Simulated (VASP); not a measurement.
## LiMg5: single point with r2SCAN

Crystal: LiMg5.

```
Li Mg
1.0
     3.17287    0.00000    0.00000
    -1.58644    2.74779    0.00000
     0.00000    0.00000   15.11873
Li Mg
1 5
Direct
  0.66667 0.33333 0.00000
  0.00000 0.00000 0.83634
  0.66667 0.33333 0.66780
  0.00000 0.00000 0.50000
  0.66667 0.33333 0.33220
  0.00000 0.00000 0.16366
```

| Quantity | Value |
| --- | --- |
| Program | VASP 6.6.1 |
| Task | single point |
| Functional | r2SCAN |
| Potentials or basis | VASP PAW PBE potentials, release 64 (Li_sv, Mg) |
| Cutoff | 520 eV |
| k mesh | 8 × 8 × 2 |
| Occupations | fermi-dirac, width 0.05 eV |
| Spin | no spin polarisation |

The largest force is 0.018 eV/Å.

Forces on the atoms (eV/Å):
```
Li   0.000  0.000  0.000
Mg   0.000  0.000  0.015
Mg   0.000  0.000  0.018
Mg   0.000  0.000  0.000
Mg   0.000  0.000 -0.018
Mg   0.000  0.000 -0.015
```

Levels at points of the mesh, in eV from the Fermi level:
```tsv
k point	band 4	band 5	band 6	band 7	band 8	band 9	band 10	band 11
(0.00, 0.00, 0.00)	-5.85	-4.39	-3.55	-1.33	0.00	3.62	4.19	9.16
(0.50, 0.00, 0.00)	-1.59	-1.40	-1.13	-0.70	0.70	0.84	0.95	1.88
(0.00, 0.00, 0.50)	-5.67	-4.79	-2.77	-2.27	1.19	1.88	6.29	6.84
(0.50, 0.00, 0.50)	-1.73	-1.43	-0.97	-0.43	-0.03	0.62	2.17	2.24
```

Wall time 82 s on 1 thread of Intel(R) Xeon(R) 6975P-C (Granite Rapids), on a shared host, peak memory 0.27 GiB.

Caveat: the PAW data sets were made with another functional, which shifts forces and pressure a little.
